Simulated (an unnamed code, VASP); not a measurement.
# NiH2O2: VASP beside the unnamed code, part 2 of 2

One calculation is typed for both programs; each brings its own data sets. How far apart do they land? The structure shown is the start of the unnamed-code relaxation below; VASP solves that cell, so the two are compared at the walk's first step.

VASP 6.6.1 and the unnamed code.

So far: The structure; the unnamed code: relaxation, revPBE.

### Step 3. VASP: single point, revPBE, start cell

Level of this step: revPBE, spin-polarised from a ferromagnetic start; plane waves and PAW (Ni, O, H) (VASP).

The same cell, functional, mesh and smearing now go to VASP, with its own data sets.

Lines of VASP's logs that name or quote its potential files are left out.

File INCAR:

```
SYSTEM = NiH2O2
PREC = Accurate
ENCUT = 520
EDIFF = 1E-06
NELM = 200
ISMEAR = -1
SIGMA = 0.05
LREAL = .FALSE.
ALGO = Normal
GGA = RE
NBANDS = 22
ISPIN = 2
MAGMOM = 1.61 0.07 0.07 0 0
LASPH = .TRUE.
LMAXMIX = 4
LORBIT = 11
LWAVE = .FALSE.
LCHARG = .FALSE.
ISIF = 2
LDIPOL = .TRUE.
IDIPOL = 3
DIPOL = 0.5 0.5 0.318
LVHAR = .TRUE.
GGA_COMPAT = .FALSE.
NELMDL = -8
KPAR = 2
```

File POSCAR:

```
NiH2O2
1.0
    3.0042260000      0.0000000000      0.0000000000
    1.5021130000      2.6017360000      0.0000000000
    0.0000000000      0.0000000000     31.3908880000
Ni O H
1 2 2
Direct
    0.3333333974      0.3333332052      0.3181987716
    0.0000332101      0.0000334392      0.3499733744
    0.6666330597      0.6666333556      0.2864241687
    0.9717331757      0.9717331044      0.3786533213
    0.6949332863      0.6949333061      0.2577442218
```

File KPOINTS:

```
Automatic mesh
0
Gamma
9 9 1
0 0 0
```

The projector-augmented-wave data sets are Ni, O and H (PBE family, release 64).

Started as:

```
> mpirun -np 2 vasp_std
```

Numbers of over 12 decimals in the logs are rounded to 6 here.

Output:

```text
[banner, memory and clock lines left out]
running    2 mpi-ranks, on    1 nodes
 distrk:  each k-point on    1 cores,    2 groups
 distr:  one band on    1 cores,    1 groups

 POSCAR found type information on POSCAR NiO H
 POSCAR found :  3 types and       5 ions
|                                                                             |
|               ----> ADVICE to this user running VASP <----                  |
|                                                                             |
|     You enforced a specific xc type in the INCAR file but a different       |
|     [... a line on the potential file left out ...]
|     I HOPE YOU KNOW WHAT YOU ARE DOING!                                     |
|                                                                             |

 LDA part: xc-table for (Slater+PW92), standard interpolation
 POSCAR, INCAR and KPOINTS ok, starting setup
 FFT: planning ... GRIDC
 FFT: planning ... GRID_SOFT
 FFT: planning ... GRID
 WAVECAR not read
 entering main loop
       N       E                     dE             d eps       ncg     rms          rms(c)
DAV:   1     0.206490996580E+03    0.20649E+03   -0.85554E+03  2208   0.802E+02
DAV:   2     0.729738056334E+01   -0.19919E+03   -0.18438E+03  2858   0.217E+02
DAV:   3    -0.284530398224E+02   -0.35750E+02   -0.35323E+02  2994   0.103E+02
DAV:   4    -0.292918500554E+02   -0.83881E+00   -0.83792E+00  2646   0.208E+01
DAV:   5    -0.293058926828E+02   -0.14043E-01   -0.14041E-01  2918   0.239E+00
DAV:   6    -0.293063342981E+02   -0.44162E-03   -0.44161E-03  2910   0.435E-01
DAV:   7    -0.293063529691E+02   -0.18671E-04   -0.18671E-04  3124   0.742E-02
DAV:   8    -0.293063536354E+02   -0.66635E-06   -0.66622E-06  2686   0.125E-02    0.194E+01
DAV:   9    -0.249705650245E+02    0.43358E+01   -0.23945E+01  3238   0.589E+01    0.172E+01
DAV:  10    -0.251504491849E+02   -0.17988E+00   -0.36991E+00  3144   0.261E+01    0.993E+00
DAV:  11    -0.250130308865E+02    0.13742E+00   -0.75606E-01  3184   0.130E+01    0.561E+00
DAV:  12    -0.248850525910E+02    0.12798E+00   -0.14081E-01  2990   0.521E+00    0.119E+00
DAV:  13    -0.248636153441E+02    0.21437E-01   -0.38653E-02  2800   0.139E+00    0.388E-01
DAV:  14    -0.248530015857E+02    0.10614E-01   -0.46241E-03  2860   0.770E-01    0.248E-01
[...]
DAV:  31    -0.248978063835E+02   -0.30929E-04   -0.87035E-07  1898   0.684E-03    0.502E-04
DAV:  32    -0.248978296356E+02   -0.23252E-04   -0.86141E-07  2032   0.638E-03    0.383E-04
DAV:  33    -0.248978374083E+02   -0.77727E-05   -0.18775E-07  1986   0.312E-03    0.247E-04
DAV:  34    -0.248978453396E+02   -0.79313E-05   -0.96098E-08  1916   0.157E-03    0.215E-04
DAV:  35    -0.248978491657E+02   -0.38261E-05   -0.47058E-08  1920   0.118E-03    0.137E-04
DAV:  36    -0.248978508459E+02   -0.16802E-05   -0.78699E-09  1932   0.367E-04    0.788E-05
DAV:  37    -0.248978523160E+02   -0.14700E-05   -0.17168E-08  1900   0.360E-04    0.744E-05
DAV:  38    -0.248978527227E+02   -0.40672E-06   -0.28274E-09  2034   0.193E-04
   1 F= -.24897853E+02 E0= -.24897845E+02  d E =-.161197E-04  mag=     2.0000
```

From OUTCAR (step 3):

```text
ion  position               nearest neighbor table
   1  0.333  0.333  0.318-   3 2.00   2 2.00   2 2.00   3 2.00   2 2.00   3 2.00
   2  0.000  0.000  0.350-   4 0.91   1 2.00   1 2.00   1 2.00
   3  0.667  0.667  0.286-   5 0.91   1 2.00   1 2.00   1 2.00
   4  0.972  0.972  0.379-   2 0.91
   5  0.695  0.695  0.258-   3 0.91

  LATTYP: Found a hexagonal cell.
 ALAT       =     3.0042259699
 C/A-ratio  =    10.4489104062

 Subroutine GETGRP returns: Found  4 space group operations
 (whereof  2 operations were pure point group operations)

The static configuration has the point symmetry C_1h.
 The point group associated with its full space group is C_2h.

 Found     25 irreducible k-points:

   k-points           NKPTS =     25   k-points in BZ     NKDIM =     25   number of bands    NBANDS=     22

   dimension x,y,z NGX =    24 NGY =   24 NGZ =  240
   dimension x,y,z NGXF=    48 NGYF=   48 NGZF=  480

   ENCUT  =  520.0 eV  38.22 Ry    6.18 a.u.   5.59  5.59 58.37*2*pi/ulx,y,z

   NELECT =      24.0000    total number of electrons

 k-points in reciprocal lattice and weights: Automatic mesh
   0.00000000  0.00000000  0.00000000       0.012
   0.11111111  0.00000000  0.00000000       0.049
   0.11111111  0.11111111  0.00000000       0.025
   0.22222222  0.00000000  0.00000000       0.049
   0.22222222  0.22222222  0.00000000       0.025
   0.33333333  0.00000000  0.00000000       0.049
   0.33333333  0.33333333  0.00000000       0.025
   0.44444444  0.00000000  0.00000000       0.049
   0.44444444  0.44444444  0.00000000       0.025
[...]
-0.22222222  0.33333333  0.00000000       0.049
  -0.33333333  0.33333333  0.00000000       0.025

 dipolmoment           0.000000      0.000000     -0.000002 electrons x Angstroem

 average (electrostatic) potential at core
       1 -92.5226       2 -77.3987       3 -77.3987       4 -42.8162       5 -42.8160

 E-fermi :  -0.5447

 spin component 1
 k-point     1 :       0.0000    0.0000    0.0000
  band No.  band energies     occupation
    ...
      9      -3.0616      1.00000
     10      -3.0586      1.00000
     11      -2.7707      1.00000
     12      -0.9671      0.99979
     13      -0.9138      0.99938
     14      -0.2053      0.00113
     15       0.0845      0.00000
     16       0.9789      0.00000
     17       1.1671      0.00000
     18       1.3757      0.00000
    ...

 k-point     2 :       0.1111    0.0000    0.0000
  band No.  band energies     occupation
    ...
      9      -2.9815      1.00000
     10      -2.7992      1.00000
     11      -2.6580      1.00000
     12      -1.2752      1.00000
     13      -1.0351      0.99994
     14       0.1265      0.00000
     15       0.3867      0.00000
     16       1.2583      0.00000
     17       1.4444      0.00000
     18       1.6647      0.00000
    ...

 k-point     3 :       0.1111    0.1111    0.0000
  band No.  band energies     occupation
    ...
      9      -2.9531      1.00000
     10      -2.7980      1.00000
     11      -2.6828      1.00000
     12      -1.2883      1.00000
     13      -0.9945      0.99988
     14       0.1268      0.00000
     15       0.3820      0.00000
     16       1.2582      0.00000
     17       1.4439      0.00000
     18       1.6643      0.00000
    ...

 k-point     4 :       0.2222    0.0000    0.0000
  band No.  band energies     occupation
    ...
      9      -3.0276      1.00000
     10      -2.5196      1.00000
     11      -2.4575      1.00000
     12      -1.8278      1.00000
     13      -1.1806      1.00000
     14       0.9877      0.00000
     15       1.1666      0.00000
     16       2.0865      0.00000
     17       2.2563      0.00000
     18       2.5046      0.00000
    ...

 k-point     5 :       0.2222    0.2222    0.0000
  band No.  band energies     occupation
    ...
      9      -2.9819      1.00000
     10      -2.5215      1.00000
     11      -2.5063      1.00000
     12      -1.8258      1.00000
     13      -1.1331      0.99999
     14       0.9850      0.00000
     15       1.1617      0.00000
     16       2.0862      0.00000
     17       2.2553      0.00000
     18       2.5038      0.00000
    ...

 k-point     6 :       0.3333    0.0000    0.0000
  band No.  band energies     occupation
    ...
      9      -3.1062      1.00000
     10      -2.4890      1.00000
     11      -2.4060      1.00000
     12      -2.0661      1.00000
     13      -1.1871      1.00000
     14       2.2640      0.00000
     15       2.4073      0.00000
     16       3.4535      0.00000
     17       3.5948      0.00000
     18       3.8645      0.00000
    ...

  Total        4.6168761      4.4481798      8.6132848      0.1460952     -0.3492854     -0.6047769
  in kB       30.1480603     29.0464788     56.2444873      0.9539969     -2.2808227     -3.9491750
  external PRESSURE =      38.4796755 kB  Pullay stress =       0.0000000 kB

  energy-cutoff  :      520.00
  volume of cell :      245.36
      direct lattice vectors                 reciprocal lattice vectors
     3.004226000  0.000000000  0.000000000     0.332864438 -0.192179376  0.000000000
     1.502113000  2.601736000  0.000000000     0.000000000  0.384358751  0.000000000
     0.000000000  0.000000000 31.390888000     0.000000000  0.000000000  0.031856378

 POSITION                                       TOTAL-FORCE (eV/Angst)
 -----------------------------------------------------------------------------------
      1.50211      0.86724      9.98854         0.000000      0.000000      0.000000
      0.00015      0.00009     10.98597         0.379205      0.218934     -2.347792
      3.00408      1.73440      8.99111        -0.379205     -0.218934      2.347792
      4.37896      2.52819     11.88626        -0.358387     -0.206915      3.525205
      3.13161      1.80803      8.09082         0.358387      0.206915     -3.525205
 -----------------------------------------------------------------------------------
    total drift:                                0.001077     -0.000472     -0.000030

  FREE ENERGIE OF THE ION-ELECTRON SYSTEM (eV)
  ---------------------------------------------------
  free  energy   TOTEN  =       -24.8978527227 eV

  energy  without entropy=      -24.8978366029  energy(sigma->0) =      -24.89784466

 vacuum level on the upper side and lower side of the slab         0.976         0.976

 total charge
# of ion       s       p       d       tot
------------------------------------------
    1        0.363   0.496   8.248   9.107
    2        1.563   3.632   0.000   5.195
    3        1.563   3.632   0.000   5.195
    4        0.706   0.175   0.000   0.881
    5        0.706   0.175   0.000   0.881
--------------------------------------------------
tot          4.900   8.110   8.248  21.259

 magnetization (x)
# of ion       s       p       d       tot
------------------------------------------
    1       -0.002  -0.000   1.591   1.589
    2        0.021   0.138   0.000   0.159
    3        0.021   0.138   0.000   0.159
    4        0.001   0.004   0.000   0.005
    5        0.001   0.004   0.000   0.005
--------------------------------------------------
tot          0.043   0.283   1.591   1.917

[... 6 further parts left out ...]
```

The cell holds one magnetic atom, so no antiferromagnetic order fits into it. The gap is read on the k-mesh alone, so it is an upper bound where the band edges lie off the mesh. The PAW data sets were made with PBE, which is usual practice but a small mismatch for other functionals.

### Step 4. Side by side

Known differences besides the potentials themselves: VASP starts from the moments at which the unnamed code ended; the unnamed code cuts the interaction across the vacuum, VASP repeats the sheet with a dipole correction (LDIPOL); the data sets hold 32 valence electrons in the unnamed code (on its default PAW (the set named soft_2) files) and 24 in VASP; the cutoff is 420 eV in the unnamed code and 520 eV in VASP; the unnamed code makes its cores anew for this functional, VASP keeps those of its PBE data sets. Total energies have different zeros and are not compared.

Forces (eV/Å; atoms numbered as in POSCAR):

| atom | unnamed code x, y, z | VASP x, y, z |
| --- | --- | --- |
| Ni1 | 0.000, 0.000, 0.000 | 0.000, 0.000, 0.000 |
| O2 | 0.338, 0.195, -2.114 | 0.379, 0.219, -2.348 |
| O3 | -0.338, -0.195, 2.114 | -0.379, -0.219, 2.348 |
| H4 | -0.321, -0.185, 3.261 | -0.358, -0.207, 3.525 |
| H5 | 0.321, 0.185, -3.261 | 0.358, 0.207, -3.525 |

The forces differ by 131 meV/Å r.m.s., which is 8.4 % of the r.m.s. force of 1.562 eV/Å (both taken over all components). Moments aren't recorded for both runs of this pair, so they may hold unlike magnetic states. Where the cell holds vacuum, a pressure given here is an average over it and none of the material.

### Step 5. Outcome

| Item | Value |
| --- | --- |
| r.m.s. force difference (single point, revPBE, start cell) | 8.4 % of the r.m.s. force |

In words: The r.m.s. force difference is 8.4 % of the r.m.s. force (single point, revPBE, start cell), beyond the 3 % picked in this series as the mark of a large difference. The data sets hold unlike numbers of valence electrons (32 in the unnamed code and 24 in VASP), so part of the differences may come from the potentials. What causes the difference of the single point, revPBE, start cell pair stays open here. Such differences can come from data sets, numerical settings and the points named under the comparisons, not from the functional's error against experiment.

[Lines on the potential files, build, host, timing and source positions are cut from VASP's logs without a mark.]

[Logs are printed without paths, hosts, clocks, repeated set-up lines and the standing remarks that a program may print on its own settings, such as how far it seeks lower states.]

[Hosts, paths, dates, database ids (printed as entryN), source tags and the programs' standing remarks are cut or masked in the printed files.]

[VASP runs that did not converge can be left out without a line of their own.]
